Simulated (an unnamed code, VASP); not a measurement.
# ScCu: VASP beside the unnamed code, part 2 of 2

Wanted: the spread between two codes on one cell, functional and k mesh. The cell is taken from a series of runs on this material, whose earlier steps may have relaxed, scaled, displaced or heated it; both programs get it as it stands.

VASP 6.6.1 and the unnamed code.

So far: The starting structure; VASP: relaxation of cell and atoms, LDA.

**3. The unnamed code: relaxation of cell and atoms, LDA**

Level of this step: the unnamed code beside VASP: Kohn-Sham DFT, plane waves, LDA (unnamed code).

The unnamed code runs on its default PAW (the set named soft_2) files.

The same cell, functional (in two slightly different forms), mesh and smearing now go to the unnamed code, which takes its cutoff from its data sets.

input.yaml reads:

```yaml
crystal:
  lattice:
    - [3.1662117505, 0.0, 0.0]
    - [0.0, 3.1662117505, 0.0]
    - [0.0, 0.0, 3.1662117505]
  atoms:
    - { symbol: Sc, position: [0.5, 0.5, 0.5] }
    - { symbol: Cu, position: [0.0, 0.0, 0.0] }
kpoints:
  mp_grid: { grid: [12, 12, 12] }
hamiltonian:
  xc: lda
scf:
  occupations: { method: gaussian, width: 0.1 }
output:
  forces: true
  stress: true
  eigenvalues: true
relax:
  adjacent_minimum: "off"
  f_tol: 0.005
  max_steps: 80
  cell: { stress_tol: 0.05 }
```

Started as:

```console
> dft run input.yaml --threads 2 --pin off --max-ram 5120MiB --backend cpu --events-out ev --progress --plain --runs-dir out
```

Numbers of over 12 decimals in the logs are rounded to 6 here.

The program printed:

```text
Engine: dft, x86_64-unknown-linux-gnu
Pseudopotentials: kind: paw
Pseudopotential: Sc, paw, valence charge 11, recommended cutoff 420 eV (normal), Sc.paw
Pseudopotential: Cu, paw, valence charge 19, recommended cutoff 420 eV (normal), Cu.paw
Functional definition: SPW92
  exchange = slater_x
  correlation = pw_c
Crystal: 2 atoms, lattice volume = 31.741 Å³
Basis set: ecut = 420 eV, 619 PW (Γ)
Bands: 19, of which v1, the nominal top of the filled ones, is band 15 counted from 1 (14 counted from 0)
Symmetry: 48 space group operations
Space group: Pm-3m (ITA 221), of the structure as read, at distance tolerance 3.2e-5 Å
k-points: 84 of 1728
Non-local potential: Sc, projectors of the file, l = 0: 3, l = 1: 2, l = 2: 3, l = 3: 1
Non-local potential: Cu, projectors of the file, l = 0: 3, l = 1: 2, l = 2: 3, l = 3: 1
PAW form: soft (Blöchl's): semilocal exchange-correlation on the pseudo side does not see the compensation charge
PAW frozen core: Sc, regenerated for the run's functional, and the local potential with it (the file was generated under x = pbe(κ = 0.804, μ = 0.219515), c = pbe(β = 0.066725))
PAW frozen core: Cu, regenerated for the run's functional, and the local potential with it (the file was generated under x = pbe(κ = 0.804, μ = 0.219515), c = pbe(β = 0.066725))
PAW one-centre angular grid: Sc, 590 points (default); XC on 64 Gauss nodes
PAW one-centre angular grid: Cu, 590 points (default); XC on 64 Gauss nodes
Initial density: superposition of atomic densities (neutral atoms: chi_scale 0, normalization atom), corrected by the library's trained network
Initial wavefunctions: pseudopotential atomic-orbital guess
Functional: x = slater, c = lda
SCF iter   1: F=—  HF=-8645.306129 eV  |F-HF|=—  |Δ(HF+E_count)|=         —  Δρ=1.41e-2  dr2=2.97e-2  ethr=1.77e-3  ⟨swp⟩=3.2  Hψ=6094  notcnv=0
preconditioner: auto → none  [insulator: Δε(μ)=0.101 eV  Ē_g=12.542 eV  σ=0.100 eV  W_gap=0.50  n_scr=6 (ndim 8)  ℏωp=29.5 eV  f_vac=0.000  D(μ)=0.62/eV (n_scr^D=0)  ε∞_Penn≈6.5]
SCF iter   2: F=—  HF=-8645.298761 eV  |F-HF|=—  |Δ(HF+E_count)|=   7.37e-3  Δρ=3.64e-3  dr2=2.96e-3  ethr=9.90e-5  ⟨swp⟩=2.4  Hψ=3463  notcnv=0  defer=5
SCF iter   3: F=—  HF=-8645.298054 eV  |F-HF|=—  |Δ(HF+E_count)|=   7.07e-4  Δρ=1.29e-3  dr2=1.69e-4  ethr=9.86e-6  ⟨swp⟩=2.0  Hψ=2144  notcnv=0  defer=5
SCF iter   4: F=—  HF=-8645.298103 eV  |F-HF|=—  |Δ(HF+E_count)|=   4.86e-5  Δρ=1.23e-4  dr2=2.64e-6  ethr=5.64e-7  ⟨swp⟩=1.6  Hψ=1810  notcnv=0  defer=5
SCF iter   5: F=—  HF=-8645.298109 eV  |F-HF|=—  |Δ(HF+E_count)|=   6.13e-6  Δρ=1.42e-5  dr2=5.17e-8  ethr=8.81e-9  ⟨swp⟩=2.0  Hψ=2455  notcnv=0  defer=5
SCF iter   6: F=-8645.298109 eV  HF=-8645.298109 eV  |F-HF|=1.67e-10  |Δ(HF+E_count)|=   6.45e-9  Δρ=1.25e-6  dr2=2.02e-10  ethr=1.72e-10  ⟨swp⟩=2.2  Hψ=5039  notcnv=0
SCF 1 converged in 6 iterations: F = -8645.298109 eV  dr2 = 2.02e-10
  greatest PAW one-centre occupation: 1.000 electrons in one spin orbital (limit 2), on the Cu atom at site 1 (counted from 0), in its partial waves of l = 0
relax step   1: F+E_penalty+E_count = -8645.29810918 eV  Δ(F+E_penalty+E_count) = +0.000e0 eV  max|allowed force component| = 5.128e-30 eV/Å  Δτ_max = 0.0000 Å  P = -0.024 GPa  Ω = 31.741 Å³  (6 SCF iters, dr2 threshold 1.00e-7 eV, accepted)
Initial density: handed on by an earlier stage of this run
Initial wavefunctions: pseudopotential atomic-orbital guess (no wavefunctions were taken with the density)
iter 1 solved again at ethr=1.06e-9 eV; its pass at ethr=3.10e-3 eV (dr2=3.17e-7 eV) is discarded
SCF iter   1: F=—  HF=-8645.298109 eV  |F-HF|=—  |Δ(HF+E_count)|=         —  Δρ=1.29e-6  dr2=2.21e-10  ethr=1.06e-9  ⟨swp⟩=4.2  Hψ=11831  notcnv=0
preconditioner: auto → none  [insulator: Δε(μ)=0.147 eV  Ē_g=12.561 eV  σ=0.100 eV  W_gap=0.53  n_scr=6 (ndim 8)  ℏωp=29.5 eV  f_vac=0.000  D(μ)=0.67/eV (n_scr^D=0)  ε∞_Penn≈6.5]
SCF iter   2: F=—  HF=-8645.298109 eV  |F-HF|=—  |Δ(HF+E_count)|=   6.98e-9  Δρ=5.64e-7  dr2=3.73e-11  ethr=1.00e-12  ⟨swp⟩=2.1  Hψ=2753  notcnv=0
iter 3 did not close the SCF: its close was put off for the readings that it lacked (scf_convergence_deferred on its scf_iter line)
SCF iter   3: F=-8645.298109 eV  HF=-8645.298109 eV  |F-HF|=3.64e-12  |Δ(HF+E_count)|=  7.28e-12  Δρ=2.29e-7  dr2=5.51e-12  ethr=1.00e-12  ⟨swp⟩=1.0  Hψ=1596  notcnv=0
iter 4 did not close the SCF: its close was put off for the readings that it lacked (scf_convergence_deferred on its scf_iter line)
SCF iter   4: F=-8645.298109 eV  HF=-8645.298109 eV  |F-HF|=0.00e0  |Δ(HF+E_count)|=  1.82e-12  Δρ=3.06e-8  dr2=1.64e-13  ethr=1.00e-12  ⟨swp⟩=1.0  Hψ=1596  notcnv=0
iter 5 did not close the SCF: its close was put off for the readings that it lacked (scf_convergence_deferred on its scf_iter line)
SCF iter   5: F=-8645.298109 eV  HF=-8645.298109 eV  |F-HF|=1.82e-12  |Δ(HF+E_count)|=  1.82e-12  Δρ=3.08e-9  dr2=1.25e-15  ethr=1.00e-12  ⟨swp⟩=1.0  Hψ=1596  notcnv=0
iter 6 did not close the SCF: its close was put off for the readings that it lacked (scf_convergence_deferred on its scf_iter line)
SCF iter   6: F=-8645.298109 eV  HF=-8645.298109 eV  |F-HF|=0.00e0  |Δ(HF+E_count)|=  1.82e-12  Δρ=1.08e-9  dr2=2.02e-16  ethr=1.00e-12  ⟨swp⟩=1.0  Hψ=1596  notcnv=0
SCF iter   7: F=-8645.298109 eV  HF=-8645.298109 eV  |F-HF|=3.64e-12  |Δ(HF+E_count)|=    0.00e0  Δρ=2.04e-10  dr2=8.32e-18  ethr=1.00e-12  ⟨swp⟩=2.0  Hψ=3793  notcnv=0
SCF 2 converged in 7 iterations: F = -8645.298109 eV  dr2 = 8.32e-18
relax step   2: F+E_penalty+E_count = -8645.29810918 eV  Δ(F+E_penalty+E_count) = -2.055e-10 eV  max|allowed force component| = 1.699e-29 eV/Å  Δτ_max = 0.0000 Å  P = -0.024 GPa  Ω = 31.741 Å³  stress off target by 2.39e-2 GPa  SCF on the basis re-selected at this cell (its energy is not comparable with the rows above)  (7 SCF iters)
basis re-selected at this cell: Δ(F+E_penalty+E_count) = -2.055e-10 eV, ΔP = -0.000 GPa vs the last step (what re-selecting the basis moved, of the pressure what is left beyond the Pulay correction that the steps carried, after the strain that the cell walked since its last selection, with what the two solves' SCF thresholds leave and, on support functions, any second-order correction that the steps lacked; it is no  [...]
SCF converged after 7 iterations
Free energy (F): -8645.298109 eV
Harris-Foulkes:  -8645.298109 eV  (|F-HF|=3.64e-12)
Internal energy: -8645.294748 eV  (E = F + TS)
E sigma→0 (E₀):  -8645.296429 eV
Entropy (-TS):   -0.003361 eV (-1.681 meV/atom)
Fermi energy:    13.650651 eV
--- Per-component energies (eV) ---
  E_band       = -547.014111
  E_kinetic    = 563.568883
  E_local      = -5461.111004  (includes V_loc(G=0)·N_el)
  E_nonlocal   = 474.508303
  E_hartree    = 2341.550541
  E_xc         = -193.938661
  E_vxc        = -246.355254  (∫ρ·V_xc dr)
  E_paw        = -2498.567642  (= ΣΔE_a)
  E_vpaw       = -560.726356  (= ΣTr[D̂ρ^β])
  E_aug_tail   = 0.000237  (compensation charges beyond the density's cutoff)
  E_ewald      = -3872.059987
  E_core_change = 0.754583  (= ΣΔE_core)
  E_smearing   = -0.003361  (= −TS)
  E_closure    = 0.000000  (closes the sum)
  Σ components = -8645.298109   (vs F -8645.298109, Δ=0.00e0)
--- Forces (eV/Å), atoms counted from 1 ---
  atom   1  Sc     0.00000000     0.00000000     0.00000000
  atom   2  Cu    -0.00000000     0.00000000     0.00000000
  max |Σ_I F_I| component: 2.91e-29 eV/Å
--- Stress (GPa, compression-positive) ---
       -0.023904       0.000000       0.000000
       -0.000000      -0.023904       0.000000
        0.000000       0.000000      -0.023904
  P = ⅓ Tr σ = -0.0239 GPa (-0.239 kbar)
--- Band table (eV; the first three rows and the last of 84) ---
  k-point 0: bands = [... 11 lower, 10.4237, 10.4237, 10.4237, 14.1530, 14.1530, 17.0790, 17.0790, 17.0790]
  k-point 1: bands = [... 11 lower, 10.4155, 10.4155, 10.4313, 14.1352, 14.1524, 16.8589, 16.8589, 17.0713]
  k-point 2: bands = [... 11 lower, 10.3934, 10.3934, 10.4522, 14.0827, 14.0844, 16.3729, 16.3729, 17.0502]
  k-point 83: bands = [... 11 lower, 10.8289, 10.8289, 11.9693, 11.9693, 11.9693, 16.9798, 17.8651, 17.8651]
--- Relaxed structure (1 steps of the walk, 1 accepted, 1 SCFs on fresh bases) ---
  F+E_penalty+E_count = -8645.29810918 eV   max|allowed force component| = 1.699e-29 eV/Å   (the final SCF, on the basis selected at the relaxed cell)
  cell:  # Å, volume = 31.7409 Å³
    - [3.1662117505, 0.0, 0.0]
    - [0.0, 3.1662117505, 0.0]
    - [0.0, 0.0, 3.1662117505]
  atoms:
    - { symbol: Sc, position: [0.5, 0.5, 0.5] }
    - { symbol: Cu, position: [0.0, 0.0, 0.0] }
```

The job ended after 3.2 s (2 threads of Intel Xeon Platinum 8124M at 3.00GHz (Skylake/Cascade Lake), shared host; peak memory 0.45 GiB).

In the SCF lines HF is the Harris–Foulkes energy and dr2 the Hartree energy of the density residual, in eV; the loop may stop once dr2 is under the threshold and the program's other checks hold. Hψ counts applications of the Hamiltonian.

**4. Comparison**

Known differences besides the potentials themselves: the data sets hold 30 valence electrons in the unnamed code (on its default PAW (the set named soft_2) files) and 22 in VASP; the cutoff is 420 eV in the unnamed code and 600 eV in VASP; VASP's log shows a relativistic correction to its local exchange, the unnamed code's none; the unnamed code adds a Pulay correction to the stress that steers its cell, VASP none. Total energies have different zeros and are not compared.

Compared:

| quantity | unnamed code | VASP | difference |
| --- | --- | --- | --- |
| volume (Å³) | 31.74 | 31.89 | -0.48 % |
| edge a after relaxation, in the typed setting (Å) | 3.166 | 3.171 | -0.16 % |

**5. Summary of results**

| Quantity | Value |
| --- | --- |
| difference in volume (relaxation of cell and atoms, LDA) | -0.48 % |

What this shows: The difference in volume is -0.48 % (relaxation of cell and atoms, LDA), within the 1.2 % picked in this series as the mark of a large difference, as far as the stopping tolerances let one tell. The data sets hold unlike numbers of valence electrons (30 in the unnamed code and 22 in VASP), so part of the differences may come from the potentials. 1 further pair of this series is not shown here. How closely two codes agree says nothing of how well the functional describes the real material.

[Lines on the potential files, build, host, timing and source positions are cut from VASP's logs without a mark.]

[Logs are printed without paths, hosts, clocks, repeated set-up lines and the standing remarks that a program may print on its own settings, such as how far it seeks lower states.]

[Hosts, paths, dates, database ids (printed as entryN), source tags and the programs' standing remarks are cut or masked in the printed files.]

[VASP runs that did not converge can be left out without a line of their own.]
